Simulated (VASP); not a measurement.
# GdCd (Pm-3m) in VASP: single point with PBEsol

Aim: the single point of GdCd with PBEsol.

Everything below comes from runs of VASP 6.6.1. Logs are shortened: lines on timing, memory, paths and dates and some standing lists are left out, and cuts for length are marked.

### 1 The cell of the first run

The structure is cubic, space group Pm-3m (No. 221). The conventional cell has a = 3.273 Å, b = 3.273 Å, c = 3.273 Å, α = 90.00°, β = 90.00°, γ = 90.00°. Within 3.7 Å of Gd (site symmetry m-3m) lie 8 Cd at 2.83 Å and 6 Gd at 3.27 Å. Cd (site symmetry m-3m) has 8 Gd at 2.83 Å and 6 Cd at 3.27 Å within 3.7 Å.

### 2 Single point, PBEsol, collinear spin, ferromagnetic start (17.54 Å³/atom)

The input, INCAR:

```
PREC     = Accurate       # precision mode
ENCUT    = 520            # plane-wave cutoff, eV
EDIFF    = 1E-6           # SCF threshold, eV
ISMEAR   = -1             # smearing method
SIGMA    = 0.05           # smearing width, eV
LREAL    = F              # projectors in reciprocal space
LASPH    = T              # aspherical terms in the spheres
NELM     = 150            # most SCF steps
ALGO     = Normal         # electronic algorithm
ISIF     = 2              # what is computed and relaxed
LWAVE    = F              # write WAVECAR
LCHARG   = F              # write CHGCAR
ISPIN    = 2              # spin polarisation
MAGMOM   = -7 0           # initial moments
LORBIT   = 11             # projections on sites
LMAXMIX  = 6              # l up to which the mixer works
GGA      = PS             # functional
NBANDS   = 26             # bands
```

The input, KPOINTS:

```
regular mesh
0
Gamma
  8 8 8
```

The input, POSCAR:

```
GdCd
1.0
    3.2733171634      0.0000000000      0.0000000000
    0.0000000000      3.2733171634      0.0000000000
    0.0000000000      0.0000000000      3.2733171634
Gd Cd
1 1
Direct
    0.5000000000      0.5000000000      0.5000000000
    0.0000000000      0.0000000000      0.0000000000
```

Potentials or basis: VASP PAW PBE potentials, release 64 (Gd, Cd).

On the command line:

```console
> cat potpaw_PBE.64/Gd/POTCAR potpaw_PBE.64/Cd/POTCAR > POTCAR
> mpirun -np 1 vasp_std > vasp.out
```

OUTCAR:

```text
PREC = Accurate
   ENCUT = 520
   EDIFF = 1E-6
   ISMEAR = -1
   LREAL = F
   LASPH = T
   NELM = 150
   ISIF = 2
   ISPIN = 2
   LORBIT = 11
   GGA = PS

 ion  position               nearest neighbor table
   1  0.500  0.500  0.500-   2 2.83   2 2.83   2 2.83   2 2.83   2 2.83   2 2.83   2 2.83   2 2.83

   2  0.000  0.000  0.000-   1 2.83   1 2.83   1 2.83   1 2.83   1 2.83   1 2.83   1 2.83   1 2.83

  LATTYP: Found a simple cubic cell.
 ALAT       =     3.2733171634

  Lattice vectors:

 A1 = (   3.2733171634,   0.0000000000,   0.0000000000)
 A2 = (   0.0000000000,   3.2733171634,   0.0000000000)
 A3 = (   0.0000000000,   0.0000000000,   3.2733171634)

Analysis of symmetry for initial positions (statically):
=====================================================================
 Subroutine PRICEL returns:
 Original cell was already a primitive cell.

 Routine SETGRP: Setting up the symmetry group for a
 simple cubic supercell.

 Subroutine GETGRP returns: Found 48 space group operations
 (whereof 48 operations were pure point group operations)
 out of a pool of 48 trial point group operations.

The static configuration has the point symmetry O_h .

Analysis of symmetry for dynamics (positions and initial velocities):
=====================================================================
 Subroutine PRICEL returns:
 Original cell was already a primitive cell.

 Routine SETGRP: Setting up the symmetry group for a
 simple cubic supercell.

 Subroutine GETGRP returns: Found 48 space group operations
 (whereof 48 operations were pure point group operations)
 out of a pool of 48 trial point group operations.

The dynamic configuration has the point symmetry O_h .

Analysis of structural, dynamic, and magnetic symmetry:
=====================================================================
 Subroutine PRICEL returns:
 Original cell was already a primitive cell.

 Routine SETGRP: Setting up the symmetry group for a
 simple cubic supercell.

 Subroutine GETGRP returns: Found 48 space group operations
 (whereof 48 operations were pure point group operations)
 out of a pool of 48 trial point group operations.

The overall configuration has the point symmetry O_h .

 Subroutine INISYM returns: Found 48 space group operations
 (whereof 48 operations are pure point group operations),
 and found     1 'primitive' translations

----------------------------------------------------------------------------------------

                                     Primitive cell

  volume of cell :      35.0723

  direct lattice vectors                    reciprocal lattice vectors
     3.273317163  0.000000000  0.000000000     0.305500491  0.000000000  0.000000000
     0.000000000  3.273317163  0.000000000     0.000000000  0.305500491  0.000000000
     0.000000000  0.000000000  3.273317163     0.000000000  0.000000000  0.305500491

  length of vectors
     3.273317163  3.273317163  3.273317163     0.305500491  0.305500491  0.305500491

  position of ions in fractional coordinates (direct lattice)
     0.500000000  0.500000000  0.500000000
     0.000000000  0.000000000  0.000000000

  ion indices of the primitive-cell ions
   primitive index   ion index
                 1           1
                 2           2

----------------------------------------------------------------------------------------

 KPOINTS: regular mesh

Automatic generation of k-mesh.
 Grid dimensions read from file:
 generate k-points for:    8    8    8

 Generating k-lattice:

  Cartesian coordinates                     Fractional coordinates (reciprocal lattice)
     0.038187561  0.000000000  0.000000000     0.125000000  0.000000000  0.000000000
     0.000000000  0.038187561  0.000000000     0.000000000  0.125000000  0.000000000
     0.000000000  0.000000000  0.038187561     0.000000000  0.000000000  0.125000000

  Length of vectors
     0.038187561  0.038187561  0.038187561

  Shift w.r.t. Gamma in fractional coordinates (k-lattice)
     0.000000000  0.000000000  0.000000000

 Subroutine IBZKPT returns following result:
 ===========================================

 Found     35 irreducible k-points:

 Following reciprocal coordinates:
            Coordinates               Weight
  0.000000  0.000000  0.000000      1.000000
  0.125000  0.000000  0.000000      6.000000
  0.250000  0.000000  0.000000      6.000000
  0.375000  0.000000  0.000000      6.000000
  0.500000  0.000000  0.000000      3.000000
  0.125000  0.125000  0.000000     12.000000
[... 16 lines left out ...]
  0.375000  0.375000  0.125000     24.000000
  0.500000  0.375000  0.125000     24.000000
 [... further k-points ...]
   k-points           NKPTS =     35   k-points in BZ     NKDIM =     35   number of bands    NBANDS=     26
   number of dos      NEDOS =    301   number of ions     NIONS =      2
   total plane-waves  NPLWV =  13824
   dimension x,y,z NGX =    24 NGY =   24 NGZ =   24
   dimension x,y,z NGXF=    48 NGYF=   48 NGZF=   48
   ions per type =               1   1
   NGX,Y,Z   is equivalent  to a cutoff of  12.19, 12.19, 12.19 a.u.
   NGXF,Y,Z  is equivalent  to a cutoff of  24.38, 24.38, 24.38 a.u.
 SYSTEM =  unknown system
   PREC   = accura    normal or accurate (medium, high low for compatibility)
   ISTART =      0    job   : 0-new  1-cont  2-samecut
   ICHARG =      2    charge: 1-file 2-atom 10-const
   ISPIN  =      2    spin polarized calculation?
   LNONCOLLINEAR =      F non collinear calculations
   LSORBIT =      F    spin-orbit coupling
   LASPH  =      T    aspherical Exc in radial PAW
   ENCUT  =  520.0 eV  38.22 Ry    6.18 a.u.   6.09  6.09  6.09*2*pi/ulx,y,z
   NELM   =    150;   NELMIN=  2; NELMDL= -5     # of ELM steps
   EDIFF  = 0.1E-05   stopping-criterion for ELM
   LREAL  =      F    real-space projection
   EDIFFG = 0.1E-04   stopping-criterion for IOM
   NSW    =      0    number of steps for IOM
   IBRION =     -1    ionic relax: 0-MD 1-quasi-New 2-CG
   NFREE  =      0    steps in history (QN), initial steepest desc. (CG)
   ISIF   =      2    stress and relaxation
   ISYM   =      2    0-nonsym 1-usesym 2-fastsym
   POTIM  = 0.5000    time-step for ionic-motion
   TEBEG  =    0.0;   TEEND  =   0.0 temperature during run
   PSTRESS=    0.0 pullay stress
   NELECT =      30.0000    total number of electrons
   NUPDOWN=      -1.0000    fix difference up-down
   EMIN   =  10.00;   EMAX   =-10.00  energy-range for DOS
   EFERMI =   0.00;   METHOD = LEGACY
   ISMEAR =    -1;   SIGMA  =   0.05  broadening in eV -4-tet -1-fermi 0-gaus
   EFERMI_NEDOS =   21; number of points for ismear=-14 and -15
   IALGO  =     38    algorithm
   IMIX   =      4    mixing-type and parameters
     AMIX     =   0.40;   BMIX     =  1.00
     AMIX_MAG =   1.60;   BMIX_MAG =  1.00
  volume/ion in A,a.u.               =      17.54       118.34
  Fermi-wavevector in a.u.,A,eV,Ry     =   1.554034  2.936698 32.858361  2.415021
  Thomas-Fermi vector in A             =   2.658179
   LORBIT       =     11    0 simple, 1 ext, 2 COOP (PROOUT), +10 PAW based schemes
   GGA     = PS    functional components
   LHFCALC =     F    Hartree Fock is set to
   AEXX    =    0.0000 exact exchange contribution
   IVDW    =     0    specifies the selected vdW correction
   LEPSILON=     F    determine dielectric tensor
   LRPA    =     F    only Hartree local field effects (RPA)
 spin polarized calculation
  energy-cutoff  :      520.00
  volume of cell :       35.07
 maximum number of plane-waves:       968
   NGX = 13   NGY = 13   NGZ = 13

 number of electron      29.9999998 magnetization      -7.6256619

 Free energy of the ion-electron system (eV)
  ---------------------------------------------------
  ext. energy  EPLUGINS =         0.00000000
  ---------------------------------------------------
  free energy    TOTEN  =       -12.13537853 eV

  energy without entropy =      -12.12212936  energy(sigma->0) =      -12.12875394

 E-fermi :   5.6359     XC(G=0): -12.9061

 val. band max:        5.6265309463   @ k =   0.2500   0.2500   0.2500
 cond. band min:       5.6399816201   @ k =   0.2500   0.1250   0.0000
 fundamental gap:      0.0134506737
 Fermi energy:         5.6359120793

 spin component 1

 k-point     1 :       0.0000    0.0000    0.0000
  band No.  band energies     occupation
      1     -35.8813      1.00000
      2     -13.8514      1.00000
      3     -13.8514      1.00000
      4     -13.8514      1.00000
      5      -4.5114      1.00000
      6      -4.5114      1.00000
[... 18 lines left out ...]
     25      13.3119      0.00000
     26      21.4151      0.00000
[... 644 lines left out ...]
      4     -13.8217      1.00000
      5      -4.1948      1.00000
      6      -4.0889      1.00000
[... 18 lines left out ...]
     25      17.3709      0.00000
     26      18.7506      0.00000

 [... further k-points ...]

 spin component 2

 k-point     1 :       0.0000    0.0000    0.0000
  band No.  band energies     occupation
      1     -39.0698      1.00000
      2     -16.2355      1.00000
      3     -16.2355      1.00000
      4     -16.2355      1.00000
      5      -4.6152      1.00000
      6      -4.6152      1.00000
[... 18 lines left out ...]
     25      12.5015      0.00000
     26      20.5878      0.00000
[... 644 lines left out ...]
      4     -16.2144      1.00000
      5      -4.3018      1.00000
      6      -4.1726      1.00000
[... 18 lines left out ...]
     25      16.0551      0.00000
     26      17.6730      0.00000

 [... further k-points ...]

------------------------ aborting loop because EDIFF is reached ----------------------------------------

  FORCE on cell =-STRESS in cart. coord.  units (eV):
  Direction    XX          YY          ZZ          XY          YZ          ZX
  --------------------------------------------------------------------------------------
  -------------------------------------------------------------------------------------
  Total       11.1759106     11.1759106     11.1759106     -0.0000000      0.0000000      0.0000000
  in kB      510.5393700    510.5393700    510.5393700     -0.0000000      0.0000000      0.0000000
  external PRESSURE =     510.5393700 kB  Pullay stress =       0.0000000 kB

 VOLUME and BASIS-vectors are now :
 -----------------------------------------------------------------------------
  energy-cutoff  :      520.00
  volume of cell :       35.07
      direct lattice vectors                 reciprocal lattice vectors
     3.273317163  0.000000000  0.000000000     0.305500491  0.000000000  0.000000000
     0.000000000  3.273317163  0.000000000     0.000000000  0.305500491  0.000000000
     0.000000000  0.000000000  3.273317163     0.000000000  0.000000000  0.305500491

 POSITION                                       TOTAL-FORCE (eV/Angst)
 -----------------------------------------------------------------------------------
      1.63666      1.63666      1.63666         0.000000      0.000000      0.000000
      0.00000      0.00000      0.00000         0.000000      0.000000      0.000000
 -----------------------------------------------------------------------------------
    total drift:                                0.000000      0.000000     -0.000000

  FREE ENERGIE OF THE ION-ELECTRON SYSTEM (eV)
  ---------------------------------------------------
  free  energy   TOTEN  =       -12.1353785288 eV

  energy  without entropy=      -12.1221293597  energy(sigma->0) =      -12.12875394

 total charge

# of ion       s       p       d       f       tot
--------------------------------------------------
    1        2.073   5.588   0.849   6.991  15.501
    2        0.723   0.558   9.442   0.000  10.723
--------------------------------------------------
tot          2.795   6.146  10.291   6.991  26.224

 magnetization (x)

# of ion       s       p       d       f       tot
--------------------------------------------------
    1       -0.006   0.040  -0.293  -6.762  -7.020
    2        0.017  -0.040  -0.034   0.000  -0.057
--------------------------------------------------
tot          0.011   0.001  -0.327  -6.762  -7.077
```

Wall time 88 s (1 thread of Intel Xeon (Emerald Rapids), shared host); peak memory 0.2 GiB.

Results:

- Free energy: -12.1354 eV
- Pressure: 51.1 GPa
- Net moment: -7.63 μB per cell
- Site moments: Gd -7.02; Cd -0.06 μB
- Valence electrons inside the program's atomic spheres: Gd 15.50; Cd 10.72

Levels at points of the mesh, in eV from the Fermi level:
Spin up:
| k point | band 9 | band 10 | band 11 | band 12 | band 13 | band 14 |
| --- | --- | --- | --- | --- | --- | --- |
| (0.00, 0.00, 0.00) | -9.34 | -8.03 | 0.50 | 0.50 | 0.98 | 0.98 |
| (0.50, 0.00, 0.00) | -9.22 | -3.74 | -3.01 | 0.29 | 0.93 | 1.05 |
| (0.50, 0.50, 0.00) | -8.82 | -4.40 | 0.23 | 0.23 | 0.93 | 1.05 |
| (0.50, 0.50, 0.50) | -8.81 | -2.90 | -2.90 | -2.90 | -0.49 | 1.07 |
Spin down:
| k point | band 17 | band 18 | band 19 | band 20 | band 21 | band 22 |
| --- | --- | --- | --- | --- | --- | --- |
| (0.00, 0.00, 0.00) | -4.09 | -0.71 | -0.71 | 5.63 | 5.63 | 5.63 |
| (0.50, 0.00, 0.00) | -4.00 | -3.19 | -1.04 | 0.96 | 0.96 | 5.30 |
| (0.50, 0.50, 0.00) | -4.01 | 0.12 | 0.64 | 0.64 | 3.64 | 3.64 |
| (0.50, 0.50, 0.50) | -3.48 | -3.48 | -3.48 | 1.64 | 7.81 | 7.81 |

Caveat: the cell stands under pressure; the PAW data sets were made with another functional, which shifts forces and pressure a little; spin-orbit coupling is left out, which moves the levels of the heavy elements; semilocal functionals describe open f shells poorly, which spoils levels, moments and volumes.
